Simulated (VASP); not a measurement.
# CdTe (F-43m) in VASP: a series of runs, part 2 of 2

VASP 6.6.1.

### Step 3. Relaxation of cell and atoms, PBEsol

This run uses another cell than the first one, of 32.92 Å³/atom.

File INCAR:

```
SYSTEM = CdTe
ALGO = Normal
EDIFF = 1E-6
EDIFFG = -0.005
ENCUT = 600
GGA = PS
IBRION = 2
ISIF = 3
ISMEAR = 0
LASPH = .TRUE.
LCHARG = .FALSE.
LREAL = .FALSE.
LWAVE = .FALSE.
NELM = 60
NSW = 80
PREC = Accurate
SIGMA = 0.02
```

File KPOINTS:

```
k-points
0
G
  6 6 6
  0 0 0
```

File POSCAR:

```
CdTe
1.0
    0.0000000000      3.2050000000      3.2050000000
    3.2050000000      0.0000000000      3.2050000000
    3.2050000000      3.2050000000      0.0000000000
Cd Te
1 1
Direct
    0.0000000000      0.0000000000      0.0000000000
    0.2500000000      0.2500000000      0.2500000000
```

Potentials or basis: VASP PAW PBE potentials, release 64 (Cd, Te).

The run is started by

```sh
$ cat potpaw_PBE.64/Cd/POTCAR potpaw_PBE.64/Te/POTCAR > POTCAR
$ mpirun -np 1 vasp_std > vasp.out
```

OUTCAR:

```text
SYSTEM = CdTe
   EDIFF = 1E-6
   EDIFFG = -0.005
   ENCUT = 600
   GGA = PS
   IBRION = 2
   ISIF = 3
   ISMEAR = 0
   LASPH = .TRUE.
   LREAL = .FALSE.
   NELM = 60
   NSW = 80
   PREC = Accurate

 ion  position               nearest neighbor table
   1  0.000  0.000  0.000-   2 2.78   2 2.78   2 2.78   2 2.78
   2  0.250  0.250  0.250-   1 2.78   1 2.78   1 2.78   1 2.78

  LATTYP: Found a face centered cubic cell.
 ALAT       =     6.4100000000

  Lattice vectors:

 A1 = (   0.0000000000,   3.2050000000,   3.2050000000)
 A2 = (   3.2050000000,   0.0000000000,   3.2050000000)
 A3 = (   3.2050000000,   3.2050000000,   0.0000000000)

Analysis of symmetry for initial positions (statically):
=====================================================================
 Subroutine PRICEL returns:
 Original cell was already a primitive cell.

 Routine SETGRP: Setting up the symmetry group for a
 face centered cubic supercell.

 Subroutine GETGRP returns: Found 24 space group operations
 (whereof 24 operations were pure point group operations)
 out of a pool of 48 trial point group operations.

The static configuration has the point symmetry T_d .

Analysis of symmetry for dynamics (positions and initial velocities):
=====================================================================
 Subroutine PRICEL returns:
 Original cell was already a primitive cell.

 Routine SETGRP: Setting up the symmetry group for a
 face centered cubic supercell.

 Subroutine GETGRP returns: Found 24 space group operations
 (whereof 24 operations were pure point group operations)
 out of a pool of 48 trial point group operations.

The dynamic configuration has the point symmetry T_d .

 Subroutine INISYM returns: Found 24 space group operations
 (whereof 24 operations are pure point group operations),
 and found     1 'primitive' translations

----------------------------------------------------------------------------------------

                                     Primitive cell

  volume of cell :      65.8437

  direct lattice vectors                    reciprocal lattice vectors
     0.000000000  3.205000000  3.205000000    -0.156006240  0.156006240  0.156006240
     3.205000000  0.000000000  3.205000000     0.156006240 -0.156006240  0.156006240
     3.205000000  3.205000000  0.000000000     0.156006240  0.156006240 -0.156006240

  length of vectors
     4.532554467  4.532554467  4.532554467     0.270210734  0.270210734  0.270210734

  position of ions in fractional coordinates (direct lattice)
     0.000000000  0.000000000  0.000000000
     0.250000000  0.250000000  0.250000000

  ion indices of the primitive-cell ions
   primitive index   ion index
                 1           1
                 2           2

----------------------------------------------------------------------------------------

 KPOINTS: k-points

Automatic generation of k-mesh.
 Grid dimensions read from file:
 generate k-points for:    6    6    6

 Generating k-lattice:

  Cartesian coordinates                     Fractional coordinates (reciprocal lattice)
    -0.026001040  0.026001040  0.026001040     0.166666667  0.000000000  0.000000000
     0.026001040 -0.026001040  0.026001040     0.000000000  0.166666667  0.000000000
     0.026001040  0.026001040 -0.026001040     0.000000000  0.000000000  0.166666667

  Length of vectors
     0.045035122  0.045035122  0.045035122

  Shift w.r.t. Gamma in fractional coordinates (k-lattice)
     0.000000000  0.000000000  0.000000000

 Subroutine IBZKPT returns following result:
 ===========================================

 Found     16 irreducible k-points:

 Following reciprocal coordinates:
            Coordinates               Weight
  0.000000  0.000000  0.000000      1.000000
  0.166667  0.000000  0.000000      8.000000
  0.333333  0.000000  0.000000      8.000000
  0.500000  0.000000  0.000000      4.000000
  0.166667  0.166667  0.000000      6.000000
  0.333333  0.166667  0.000000     24.000000
[... 8 lines left out ...]
 -0.333333  0.333333  0.166667     24.000000
 -0.333333  0.500000  0.166667     12.000000
   k-points           NKPTS =     16   k-points in BZ     NKDIM =     16   number of bands    NBANDS=     13
   number of dos      NEDOS =    301   number of ions     NIONS =      2
   total plane-waves  NPLWV =  46656
   dimension x,y,z NGX =    36 NGY =   36 NGZ =   36
   dimension x,y,z NGXF=    72 NGYF=   72 NGZF=   72
   ions per type =               1   1
   NGX,Y,Z   is equivalent  to a cutoff of  13.20, 13.20, 13.20 a.u.
   NGXF,Y,Z  is equivalent  to a cutoff of  26.41, 26.41, 26.41 a.u.
 SYSTEM =  CdTe
   PREC   = accura    normal or accurate (medium, high low for compatibility)
   ISTART =      0    job   : 0-new  1-cont  2-samecut
   ICHARG =      2    charge: 1-file 2-atom 10-const
   ISPIN  =      1    spin polarized calculation?
   LNONCOLLINEAR =      F non collinear calculations
   LSORBIT =      F    spin-orbit coupling
   LASPH  =      T    aspherical Exc in radial PAW
   ENCUT  =  600.0 eV  44.10 Ry    6.64 a.u.   9.05  9.05  9.05*2*pi/ulx,y,z
   NELM   =     60;   NELMIN=  2; NELMDL= -5     # of ELM steps
   EDIFF  = 0.1E-05   stopping-criterion for ELM
   LREAL  =      F    real-space projection
   EDIFFG = -.5E-02   stopping-criterion for IOM
   NSW    =     80    number of steps for IOM
   IBRION =      2    ionic relax: 0-MD 1-quasi-New 2-CG
   NFREE  =      1    steps in history (QN), initial steepest desc. (CG)
   ISIF   =      3    stress and relaxation
   ISYM   =      2    0-nonsym 1-usesym 2-fastsym
   POTIM  = 0.5000    time-step for ionic-motion
   TEBEG  =    0.0;   TEEND  =   0.0 temperature during run
   PSTRESS=    0.0 pullay stress
   NELECT =      18.0000    total number of electrons
   NUPDOWN=      -1.0000    fix difference up-down
   EMIN   =  10.00;   EMAX   =-10.00  energy-range for DOS
   EFERMI =   0.00;   METHOD = LEGACY
   ISMEAR =     0;   SIGMA  =   0.02  broadening in eV -4-tet -1-fermi 0-gaus
   EFERMI_NEDOS =   21; number of points for ismear=-14 and -15
   IALGO  =     38    algorithm
   IMIX   =      4    mixing-type and parameters
     AMIX     =   0.40;   BMIX     =  1.00
     AMIX_MAG =   1.60;   BMIX_MAG =  1.00
  volume/ion in A,a.u.               =      32.92       222.17
  Fermi-wavevector in a.u.,A,eV,Ry     =   1.062497  2.007828 15.359610  1.128899
  Thomas-Fermi vector in A             =   2.197950
   LORBIT       =      0    0 simple, 1 ext, 2 COOP (PROOUT), +10 PAW based schemes
   GGA     = PS    functional components
   LHFCALC =     F    Hartree Fock is set to
   AEXX    =    0.0000 exact exchange contribution
   IVDW    =     0    specifies the selected vdW correction
   LEPSILON=     F    determine dielectric tensor
   LRPA    =     F    only Hartree local field effects (RPA)
 conjugate gradient relaxation of ions
 non-spin polarized calculation
 Gauss-broadening in eV      SIGMA  =   0.02
  energy-cutoff  :      600.00
  volume of cell :       65.84
 maximum number of plane-waves:      2215
   NGX = 19   NGY = 19   NGZ = 19

--------------------------------------- Ionic step        1  -------------------------------------------

 number of electron      17.9999995 magnetization

 Free energy of the ion-electron system (eV)
  ---------------------------------------------------
  ext. energy  EPLUGINS =         0.00000000
  ---------------------------------------------------
  free energy    TOTEN  =        -5.46806705 eV

  energy without entropy =       -5.46806705  energy(sigma->0) =       -5.46806705

------------------------ aborting loop because EDIFF is reached ----------------------------------------

  FORCE on cell =-STRESS in cart. coord.  units (eV):
  Direction    XX          YY          ZZ          XY          YZ          ZX
  --------------------------------------------------------------------------------------
  -------------------------------------------------------------------------------------
  Total        0.7541670      0.7541670      0.7541670      0.0000000      0.0000000     -0.0000000
  in kB       18.3511796     18.3511796     18.3511796      0.0000000      0.0000000     -0.0000000
  external PRESSURE =      18.3511796 kB  Pullay stress =       0.0000000 kB
[... 57 lines left out ...]
  energy  without entropy=       -5.4812817261  energy(sigma->0) =       -5.48128173

--------------------------------------- Ionic step        3  -------------------------------------------

 number of electron      17.9999998 magnetization

 Free energy of the ion-electron system (eV)
  ---------------------------------------------------
  ext. energy  EPLUGINS =         0.00000000
  ---------------------------------------------------
  free energy    TOTEN  =        -5.48294398 eV

  energy without entropy =       -5.48294398  energy(sigma->0) =       -5.48294398

 E-fermi :   2.2757     XC(G=0):  -8.7473

 val. band max:        2.1501644004   @ k =   0.0000   0.0000   0.0000
 cond. band min:       2.7893100904   @ k =   0.0000   0.0000   0.0000
 fundamental gap:      0.6391456900
 Fermi energy:         2.2757479437

 k-point     1 :       0.0000    0.0000    0.0000
  band No.  band energies     occupation
      1      -9.0205      2.00000
      2      -6.0852      2.00000
      3      -6.0852      2.00000
      4      -6.0852      2.00000
      5      -5.8258      2.00000
      6      -5.8258      2.00000
      7       2.1502      2.00000
      8       2.1502      2.00000
      9       2.1502      2.00000
     10       2.7893      0.00000
     11       6.6983      0.00000
     12       6.6983      0.00000
     13       6.6983      0.00000
[... 267 lines left out ...]
  FREE ENERGIE OF THE ION-ELECTRON SYSTEM (eV)
  ---------------------------------------------------
  free  energy   TOTEN  =        -5.4829439795 eV

  energy  without entropy=       -5.4829439795  energy(sigma->0) =       -5.48294398

 reached required accuracy - stopping structural energy minimisation
```

Run time: 18 s. Hardware: 1 thread of Intel Xeon 6975P-C (Granite Rapids), shared host; peak memory 0.22 GiB.

What came out:

```
Free energy                           : -5.4829 eV
Relaxed volume                        : 34.27 Å³/atom
Relaxed cell                          : a = 4.594 Å, b = 4.594 Å, c = 4.594 Å, α = 60.00°, β = 60.00°, γ = 60.00°
Space group after relaxing (to 0.1 Å) : F-43m (No. 216)
Energy gained by relaxing             : 7.4 meV/atom
Ionic steps                           : 3
Pressure after relaxing               : 0.0 GPa
Band gap on the k mesh                : 0.64 eV
```

The path:
| step | energy change (eV) | largest force (eV/Å) | pressure (GPa) | volume (Å³) |
| --- | --- | --- | --- | --- |
| 1 | 0.0000 | 0.0000 | 1.84 | 65.84 |
| 2 | -0.0132 | 0.0000 | -0.55 | 69.50 |
| 3 | -0.0149 | 0.0000 | -0.01 | 68.55 |

Final structure:
```yaml
crystal:
  lattice:
    - [0.00000, 3.24825, 3.24825]
    - [3.24825, 0.00000, 3.24825]
    - [3.24825, 3.24825, 0.00000]
  atoms:
    - { symbol: Cd, position: [0.00000, 0.00000, 0.00000] }
    - { symbol: Te, position: [0.25000, 0.25000, 0.25000] }
```

Caveat: the PAW data sets were made with another functional, which shifts forces and pressure a little; spin-orbit coupling is left out, which moves the levels of the heavy elements. Zero-point motion and thermal expansion aren't in these numbers.
